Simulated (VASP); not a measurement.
# PtS2 (P-3m1) in VASP: settings compared

The runs below take PtS2 through G0W0 quasiparticle levels, equation of state, with PBE, r2SCAN.

All numbers are computed with VASP 6.6.1; they aren't measurements. Logs are shortened: lines on timing, memory, paths and dates and some standing lists are left out, and cuts for length are marked.

### 1 The crystal as given

Symmetry: P-3m1, No. 164, trigonal system. The conventional cell has a = 3.543 Å, b = 3.543 Å, c = 5.039 Å, α = 90.00°, β = 90.00°, γ = 120.00°. Pt (site symmetry -3m) has 6 S at 2.34 Å as nearest neighbours. Around S (site symmetry 3m) lie 3 Pt at 2.34 Å.

### 2 G0W0 quasiparticle levels, PBE

POSCAR reads:

```
PtS2
1.0
    3.5432000000      0.0000000000      0.0000000000
   -1.7716000000      3.0685012107      0.0000000000
    0.0000000000      0.0000000000      5.0388000000
Pt S
1 2
Direct
    0.0000000000      0.0000000000      0.0000000000
    0.6666666667      0.3333333333      0.7730000000
    0.3333333333      0.6666666667      0.2270000000
```

INCAR.step1 reads:

```
SYSTEM = PtS2
PREC = Accurate
ENCUT = 450
EDIFF = 1E-8
ISMEAR = 0
SIGMA = 0.01
LREAL = .False.
LASPH = .True.
NELM = 80
ALGO = Fast
LWAVE = .True.
LCHARG = .False.
GGA = PE
```

INCAR.step2 reads:

```
SYSTEM = PtS2
PREC = Accurate
ENCUT = 450
EDIFF = 1E-8
ISMEAR = 0
SIGMA = 0.01
LREAL = .False.
LASPH = .True.
NELM = 1
ALGO = Exact
LWAVE = .True.
LCHARG = .False.
GGA = PE
NBANDS = 339
LOPTICS = .True.
ISTART = 1
```

INCAR.step3 reads:

```
SYSTEM = PtS2
PREC = Accurate
ENCUT = 450
EDIFF = 1E-8
ISMEAR = 0
SIGMA = 0.01
LREAL = .False.
LASPH = .True.
ALGO = EVGW0
LWAVE = .False.
LCHARG = .False.
GGA = PE
NELMGW = 1
NBANDS = 339
ENCUTGW = 75
NOMEGA = 48
PRECFOCK = Fast
ISTART = 1
NBANDSGW = 19
```

KPOINTS reads:

```
regular mesh
0
Gamma
  3 3 2
  0 0 0
```

Potentials or basis: VASP PAW PBE potentials, release 64 (Pt_GW, S_GW).

Run with:

```console
$ cat potpaw_PBE.64/Pt_GW/POTCAR potpaw_PBE.64/S_GW/POTCAR > POTCAR
$ cp INCAR.step1 INCAR
$ mpirun -np 1 vasp_std > vasp.out
$ cp INCAR.step2 INCAR
$ mpirun -np 1 vasp_std > vasp.out
$ cp INCAR.step3 INCAR
$ mpirun -np 1 vasp_std > vasp.out
```

OUTCAR:

```text
SYSTEM = PtS2
   PREC = Accurate
   ENCUT = 450
   EDIFF = 1E-8
   ISMEAR = 0
   LREAL = .False.
   LASPH = .True.
   GGA = PE
   NELMGW = 1
   ENCUTGW = 75
   PRECFOCK = Fast
   ISTART = 1

 Found      6 irreducible k-points:

 Following reciprocal coordinates:
            Coordinates               Weight
  0.000000  0.000000  0.000000      1.000000
  0.333333 -0.000000  0.000000      6.000000
  0.333333  0.333333  0.000000      2.000000
  0.000000  0.000000  0.500000      1.000000
  0.333333 -0.000000  0.500000      6.000000
  0.333333  0.333333  0.500000      2.000000
   k-points           NKPTS =      6   k-points in BZ     NKDIM =     18   number of bands    NBANDS=    339
   number of dos      NEDOS =    301   number of ions     NIONS =      3
   total plane-waves  NPLWV =  28224
   dimension x,y,z NGX =    28 NGY =   28 NGZ =   36
   dimension x,y,z NGXF=    56 NGYF=   56 NGZF=   72
   ions per type =               1   2
   NGX,Y,Z   is equivalent  to a cutoff of  13.14, 13.14, 11.88 a.u.
   NGXF,Y,Z  is equivalent  to a cutoff of  26.28, 26.28, 23.76 a.u.
 SYSTEM =  PtS2
   PREC   = accura    normal or accurate (medium, high low for compatibility)
   ISTART =      1    job   : 0-new  1-cont  2-samecut
   ICHARG =      0    charge: 1-file 2-atom 10-const
   ISPIN  =      1    spin polarized calculation?
   LNONCOLLINEAR =      F non collinear calculations
   LSORBIT =      F    spin-orbit coupling
   LASPH  =      T    aspherical Exc in radial PAW
   ENCUT  =  450.0 eV  33.07 Ry    5.75 a.u.   6.13  6.13  8.72*2*pi/ulx,y,z
   NELM   =     60;   NELMIN=  2; NELMDL=  0     # of ELM steps
   EDIFF  = 0.1E-07   stopping-criterion for ELM
   LREAL  =      F    real-space projection
   EDIFFG = 0.1E-06   stopping-criterion for IOM
   NSW    =      0    number of steps for IOM
   IBRION =     -1    ionic relax: 0-MD 1-quasi-New 2-CG
   NFREE  =      0    steps in history (QN), initial steepest desc. (CG)
   ISIF   =      0    stress and relaxation
   ISYM   =      3    0-nonsym 1-usesym 2-fastsym
   POTIM  = 0.5000    time-step for ionic-motion
   TEBEG  =    0.0;   TEEND  =   0.0 temperature during run
   PSTRESS=    0.0 pullay stress
   NELECT =      22.0000    total number of electrons
   NUPDOWN=      -1.0000    fix difference up-down
   EMIN   =  10.00;   EMAX   =-10.00  energy-range for DOS
   EFERMI =   0.00;   METHOD = LEGACY
   ISMEAR =     0;   SIGMA  =   0.01  broadening in eV -4-tet -1-fermi 0-gaus
   EFERMI_NEDOS =   21; number of points for ismear=-14 and -15
   IALGO  =     38    algorithm
   IMIX   =      4    mixing-type and parameters
     AMIX     =   0.40;   BMIX     =  1.00
     AMIX_MAG =   1.60;   BMIX_MAG =  1.00
  volume/ion in A,a.u.               =      18.26       123.23
  Fermi-wavevector in a.u.,A,eV,Ry     =   1.207812  2.282434 19.848315  1.458810
  Thomas-Fermi vector in A             =   2.343439
   LORBIT       =      0    0 simple, 1 ext, 2 COOP (PROOUT), +10 PAW based schemes
   GGA     = PE    functional components
   LHFCALC =     T    Hartree Fock is set to
   PRECFOCK=fast      Normal, Fast or Accurate (Low or Medium for compatibility)
   ENCUT4O =  -1.0   cutoff for four orbital integrals eV
   NKREDX  =     1    reduce k-point grid by
   NKREDY  =     1    reduce k-point grid by
   NKREDZ  =     1    reduce k-point grid by
   AEXX    =    1.0000 exact exchange contribution
   HFSCREEN=    0.0000 screening length (either q_TF or 0.3 A-1)
   HFSCREENC=   0.0000 screening length for correlation (either q_TF or 0.3 A-1)
   ENCUTFOCK=  -1.0 apply spherical cutoff to Coloumb kernel
   IVDW    =     0    specifies the selected vdW correction
   LEPSILON=     F    determine dielectric tensor
   LRPA    =     F    only Hartree local field effects (RPA)
   LRPAFORCE           =     F    calculate RPA forces
   ENCUTGW             =  75.0    cutoff for response function in eV
   ENCUTGWSOFT         =  60.0    soft cutoff for Coulomb kernel in GW response function in eV
   ENCUTLF             =  -1.0    cutoff for local field effects
   NELMGW              =     1    number of iterations in solving QP/BSE equation
   NELMHF              =     1    number of iterations in the inner HF iteration
   NKREDLFX            =     1    NKREDLFY  =   1   NKREDLFZ  =   1
 non-spin polarized calculation
 Gauss-broadening in eV      SIGMA  =   0.01
  energy-cutoff  :      450.00
  volume of cell :       54.78
 maximum number of plane-waves:      1206
 NGX is ok and might be reduce to    28
  NGX = 14; NGY = 14; NGZ = 20
   NGX = 13   NGY = 13   NGZ = 17
 maximum number of plane-waves:        97
 NGX is ok and might be reduce to    10

 QP shifts <psi_nk| G(iteration)W_0 |psi_nk>: iteration 1
 for sc-GW calculations column KS-energies equals QP-energies in previous step
 and V_xc(KS)=  KS-energies - (<T + V_ion + V_H > + <T+V_H+V_ion>^1  + <V_x>^1)

 k-point   1 :       0.0000    0.0000    0.0000
  band No.  KS-energies  QP-energies   sigma(KS)   V_xc(KS)     V^pw_x(r,r')   Z            occupation Imag(sigma)

      1      -8.8583      -8.8493     -13.1517     -13.1654     -21.5015       0.6578       2.0000       1.4943
      2      -5.6147      -5.7573     -14.2277     -14.0192     -21.2110       0.6842       2.0000       0.9735
      3      -0.3195      -0.7606     -13.7648     -13.1473     -18.0531       0.7144       2.0000       0.4655
      4      -0.3195      -0.7606     -13.7648     -13.1473     -18.0531       0.7144       2.0000       0.4655
      5      -0.2002      -0.6987     -12.6902     -11.9899     -17.6610       0.7119       2.0000       0.7065
      6       2.7435       2.1363     -13.7698     -12.9226     -18.0346       0.7167       2.0000       0.2654
[... 11 lines left out ...]
     18      18.6471      19.0996     -11.1113     -11.6952      -5.1190       0.7750       0.0000      -0.4588
     19      19.2652      19.7348     -11.7455     -12.3672      -5.7558       0.7554       0.0000      -0.4505

 k-point   2 :       0.3333   -0.0000    0.0000
  band No.  KS-energies  QP-energies   sigma(KS)   V_xc(KS)     V^pw_x(r,r')   Z            occupation Imag(sigma)

      1      -7.5812      -7.6947     -13.6298     -13.4560     -21.3455       0.6530       2.0000       1.1901
      2      -6.2610      -6.3899     -14.1778     -13.9837     -21.4276       0.6639       2.0000       0.9800
      3      -0.0550      -0.5448     -13.1943     -12.5244     -17.7630       0.7311       2.0000       0.5491
      4       0.3861      -0.0505     -13.8354     -13.2386     -17.8002       0.7316       2.0000       0.4168
      5       1.1782       0.7355     -13.4230     -12.8217     -17.2468       0.7363       2.0000       0.4187
      6       1.2907       0.7525     -13.0449     -12.3136     -17.2887       0.7360       2.0000       0.4665
[... 11 lines left out ...]
     18      16.1436      16.5332     -11.1289     -11.6411      -5.5201       0.7606       0.0000      -0.3036
     19      17.8730      18.2276     -10.8734     -11.3350      -5.0558       0.7680       0.0000      -0.3888

 k-point   3 :       0.3333    0.3333    0.0000
  band No.  KS-energies  QP-energies   sigma(KS)   V_xc(KS)     V^pw_x(r,r')   Z            occupation Imag(sigma)

      1      -6.5818      -6.7159     -14.0918     -13.8877     -21.4460       0.6567       2.0000       1.0043
      2      -6.5818      -6.7159     -14.0918     -13.8877     -21.4460       0.6567       2.0000       1.0043
      3      -0.1188      -0.5478     -13.0701     -12.4908     -17.1600       0.7404       2.0000       0.5474
      4       0.3778      -0.1512     -13.2242     -12.5037     -17.4306       0.7342       2.0000       0.4454
      5       0.3778      -0.1512     -13.2242     -12.5037     -17.4306       0.7342       2.0000       0.4454
      6       2.1373       1.6907     -13.5926     -12.9830     -17.6020       0.7327       2.0000       0.3987
[... 11 lines left out ...]
     18      17.3449      17.8306     -11.1011     -11.7194      -5.0797       0.7855       0.0000      -0.4961
     19      17.7944      18.2951     -11.4107     -12.0568      -5.3303       0.7750       0.0000      -0.4986

 k-point   4 :       0.0000    0.0000    0.5000
  band No.  KS-energies  QP-energies   sigma(KS)   V_xc(KS)     V^pw_x(r,r')   Z            occupation Imag(sigma)

      1      -8.5790      -8.5877     -13.3513     -13.3378     -21.5097       0.6471       2.0000       1.3444
      2      -6.3064      -6.4827     -13.7069     -13.4441     -21.0325       0.6708       2.0000       1.1707
      3      -0.2993      -0.7409     -13.7727     -13.1560     -18.0519       0.7159       2.0000       0.4636
      4      -0.2993      -0.7409     -13.7727     -13.1560     -18.0519       0.7159       2.0000       0.4636
      5       1.0737       0.5970     -13.4972     -12.8381     -18.3095       0.7232       2.0000       0.4952
      6       2.7207       2.1129     -13.7500     -12.8998     -18.0275       0.7149       2.0000       0.2671
[... 11 lines left out ...]
     18      16.2882      16.2625      -9.2500      -9.2169      -3.9897       0.7760       0.0000      -0.2392
     19      17.8446      18.1030     -10.6992     -11.0407      -5.1094       0.7564       0.0000      -0.3089

 k-point   5 :       0.3333   -0.0000    0.5000
  band No.  KS-energies  QP-energies   sigma(KS)   V_xc(KS)     V^pw_x(r,r')   Z            occupation Imag(sigma)

      1      -7.3618      -7.4781     -13.7994     -13.6214     -21.3838       0.6532       2.0000       1.0999
      2      -6.5042      -6.6371     -13.9820     -13.7811     -21.3649       0.6617       2.0000       1.0573
      3      -0.3929      -0.9127     -12.9752     -12.2608     -17.6137       0.7276       2.0000       0.6069
      4       0.3383      -0.0976     -13.8020     -13.2033     -17.8060       0.7282       2.0000       0.4273
      5       0.6667       0.2227     -13.2532     -12.6539     -17.2437       0.7408       2.0000       0.4953
      6       2.1211       1.5763     -13.4804     -12.7304     -17.8245       0.7265       2.0000       0.3555
[... 11 lines left out ...]
     18      17.0657      17.6225     -11.6198     -12.3497      -5.8194       0.7628       0.0000      -0.4085
     19      18.1414      18.4995     -11.0772     -11.5429      -5.2775       0.7690       0.0000      -0.4001

 k-point   6 :       0.3333    0.3333    0.5000
  band No.  KS-energies  QP-energies   sigma(KS)   V_xc(KS)     V^pw_x(r,r')   Z            occupation Imag(sigma)

      1      -6.5646      -6.6920     -14.1044     -13.9109     -21.4622       0.6583       2.0000       1.0025
      2      -6.5646      -6.6920     -14.1044     -13.9109     -21.4622       0.6583       2.0000       1.0025
      3       0.1606      -0.3953     -13.0148     -12.2537     -17.2949       0.7304       2.0000       0.4725
      4       0.1606      -0.3953     -13.0148     -12.2537     -17.2949       0.7304       2.0000       0.4725
      5       0.2053      -0.1869     -13.3216     -12.7885     -17.2707       0.7357       2.0000       0.4943
      6       2.3310       1.9291     -13.8132     -13.2654     -17.4451       0.7337       2.0000       0.3508
[... 11 lines left out ...]
     18      17.2992      17.5855     -10.7775     -11.1542      -5.1630       0.7598       0.0000      -0.2905
     19      17.2992      17.5855     -10.7775     -11.1542      -5.1630       0.7598       0.0000      -0.2905
```

Run time: 1.8 min. Hardware: 1 thread of Intel Xeon Platinum 8488C (Sapphire Rapids), shared host; peak memory 0.39 GiB.

These settings aren't checked as converged: the numbers below hold their error.

What came out:

- Band gap on the k mesh, mean-field level: 1.18 eV, indirect (least direct gap 2.40 eV)
- Quasiparticle gap: 1.59 eV
- Least direct quasiparticle gap: 2.98 eV

Caveat: the k mesh is coarse (spacing up to 0.68 Å⁻¹), so the values aren't converged; bands, screening cutoff and mesh are small and nothing is extrapolated, so the quasiparticle values aren't converged; spin-orbit coupling is left out, which moves the levels of the heavy elements; an odd mesh through Γ misses points on the zone boundary, where band edges often lie.

### 3 G0W0 quasiparticle levels, PBE

POSCAR is that of step 2.

INCAR.step1 is that of step 2.

Edit INCAR.step2 of step 2 so:

```diff
@@ -13,3 +13,3 @@
 GGA = PE
-NBANDS = 339
+NBANDS = 142
 LOPTICS = .True.
```

Edit INCAR.step3 of step 2 so:

```diff
@@ -13,4 +13,4 @@
 NELMGW = 1
-NBANDS = 339
-ENCUTGW = 75
+NBANDS = 142
+ENCUTGW = 260
 NOMEGA = 48
```

KPOINTS is that of step 2.

Potentials or basis: VASP PAW PBE potentials, release 64 (Pt_GW, S_GW).

Run with:

```console
$ cat potpaw_PBE.64/Pt_GW/POTCAR potpaw_PBE.64/S_GW/POTCAR > POTCAR
$ cp INCAR.step1 INCAR
$ mpirun -np 1 vasp_std > vasp.out
$ cp INCAR.step2 INCAR
$ mpirun -np 1 vasp_std > vasp.out
$ cp INCAR.step3 INCAR
$ mpirun -np 1 vasp_std > vasp.out
```

OUTCAR:

```text
SYSTEM = PtS2
   PREC = Accurate
   ENCUT = 450
   EDIFF = 1E-8
   ISMEAR = 0
   LREAL = .False.
   LASPH = .True.
   GGA = PE
   NELMGW = 1
   ENCUTGW = 260
   PRECFOCK = Fast
   ISTART = 1

 Found      6 irreducible k-points:

 Following reciprocal coordinates:
            Coordinates               Weight
  0.000000  0.000000  0.000000      1.000000
  0.333333 -0.000000  0.000000      6.000000
  0.333333  0.333333  0.000000      2.000000
  0.000000  0.000000  0.500000      1.000000
  0.333333 -0.000000  0.500000      6.000000
  0.333333  0.333333  0.500000      2.000000
[... 57 lines left out ...]
   LRPAFORCE           =     F    calculate RPA forces
   ENCUTGW             = 260.0    cutoff for response function in eV
   ENCUTGWSOFT         = 208.0    soft cutoff for Coulomb kernel in GW response function in eV
   ENCUTLF             =  -1.0    cutoff for local field effects
   NELMGW              =     1    number of iterations in solving QP/BSE equation
   NELMHF              =     1    number of iterations in the inner HF iteration
   NKREDLFX            =     1    NKREDLFY  =   1   NKREDLFZ  =   1
 non-spin polarized calculation
 Gauss-broadening in eV      SIGMA  =   0.01
  energy-cutoff  :      450.00
  volume of cell :       54.78
 maximum number of plane-waves:      1206
 NGX is ok and might be reduce to    28
  NGX = 14; NGY = 14; NGZ = 20
   NGX = 13   NGY = 13   NGZ = 17
 maximum number of plane-waves:       528

 QP shifts <psi_nk| G(iteration)W_0 |psi_nk>: iteration 1
 for sc-GW calculations column KS-energies equals QP-energies in previous step
 and V_xc(KS)=  KS-energies - (<T + V_ion + V_H > + <T+V_H+V_ion>^1  + <V_x>^1)

 k-point   1 :       0.0000    0.0000    0.0000
  band No.  KS-energies  QP-energies   sigma(KS)   V_xc(KS)     V^pw_x(r,r')   Z            occupation Imag(sigma)

      1      -8.8583      -9.0361     -13.4393     -13.1654     -21.5015       0.6493       2.0000       1.4990
      2      -5.6147      -6.0232     -14.6177     -14.0192     -21.2110       0.6826       2.0000       0.9726
      3      -0.3195      -0.7743     -13.7860     -13.1473     -18.0531       0.7120       2.0000       0.5047
      4      -0.3195      -0.7743     -13.7860     -13.1473     -18.0531       0.7120       2.0000       0.5047
      5      -0.2002      -0.7613     -12.7781     -11.9899     -17.6610       0.7119       2.0000       0.7209
      6       2.7435       2.1933     -13.6958     -12.9226     -18.0346       0.7117       2.0000       0.2558
[... 113 lines left out ...]
      5       0.2053      -0.3029     -13.4776     -12.7885     -17.2707       0.7374       2.0000       0.4818
      6       2.3310       1.8935     -13.8664     -13.2654     -17.4451       0.7281       2.0000       0.3481
[... 11 lines left out ...]
     18      17.2992      17.5870     -10.7746     -11.1542      -5.1630       0.7580       0.0000      -0.3191
     19      17.2992      17.5870     -10.7746     -11.1542      -5.1630       0.7580       0.0000      -0.3191
```

OUTCAR.step1:

```text
SYSTEM = PtS2
   PREC = Accurate
   ENCUT = 450
   EDIFF = 1E-8
   ISMEAR = 0
   LREAL = .False.
   LASPH = .True.
   NELM = 80
[... 217 lines left out ...]
      0.00000      0.00000      0.00000        -0.000000      0.000000      0.000000
      1.77160      1.02283      3.89499         0.000000     -0.000000     -1.151646
     -0.00000      2.04567      1.14381        -0.000000      0.000000      1.151646
 -----------------------------------------------------------------------------------
    total drift:                                0.000000     -0.000000      0.000000

  FREE ENERGIE OF THE ION-ELECTRON SYSTEM (eV)
  ---------------------------------------------------
  free  energy   TOTEN  =       -15.3524392747 eV

  energy  without entropy=      -15.3524392747  energy(sigma->0) =      -15.35243927
```

OUTCAR.step2:

```text
SYSTEM = PtS2
   PREC = Accurate
   ENCUT = 450
   EDIFF = 1E-8
[... 602 lines left out ...]
  --------------------------------------------------------------------------------------------------------------
     0.00000    14.39678    14.39678     8.93937    -0.00000     0.00000    -0.00000
     1.31241    17.04853    17.04853    10.06997    -0.00000     0.00000    -0.00000
     2.62483     7.92497     7.92497    -2.56101     0.00000     0.00000     0.00000
     3.93724   -13.14871   -13.14871    -4.32824     0.00000    -0.00000     0.00000
     5.24965     1.55619     1.55619     6.36960     0.00000    -0.00000     0.00000
     6.56207     5.10649     5.10649     0.84744    -0.00000    -0.00000     0.00000
[... 92 lines left out ...]
   128.61649     0.95529     0.95529     0.95470     0.00000    -0.00000    -0.00000
   129.92890     0.95634     0.95634     0.95576     0.00000    -0.00000    -0.00000
```

Wall time 2 min (1 thread of Intel Xeon Platinum 8488C (Sapphire Rapids), shared host); peak memory 0.62 GiB.

These settings aren't checked as converged: the numbers below hold their error.

What came out:

```yaml
Band_gap_on_the_k_mesh_mean-field_level: 1.18 eV, indirect (least direct gap 2.40 eV)
Quasiparticle_gap: 1.78 eV
Least_direct_quasiparticle_gap: 3.10 eV
```

Caveat: the k mesh is coarse (spacing up to 0.68 Å⁻¹), so the values aren't converged; bands, screening cutoff and mesh are small and nothing is extrapolated, so the quasiparticle values aren't converged; spin-orbit coupling is left out, which moves the levels of the heavy elements; an odd mesh through Γ misses points on the zone boundary, where band edges often lie.

(Part 1 of 2 ends here.)
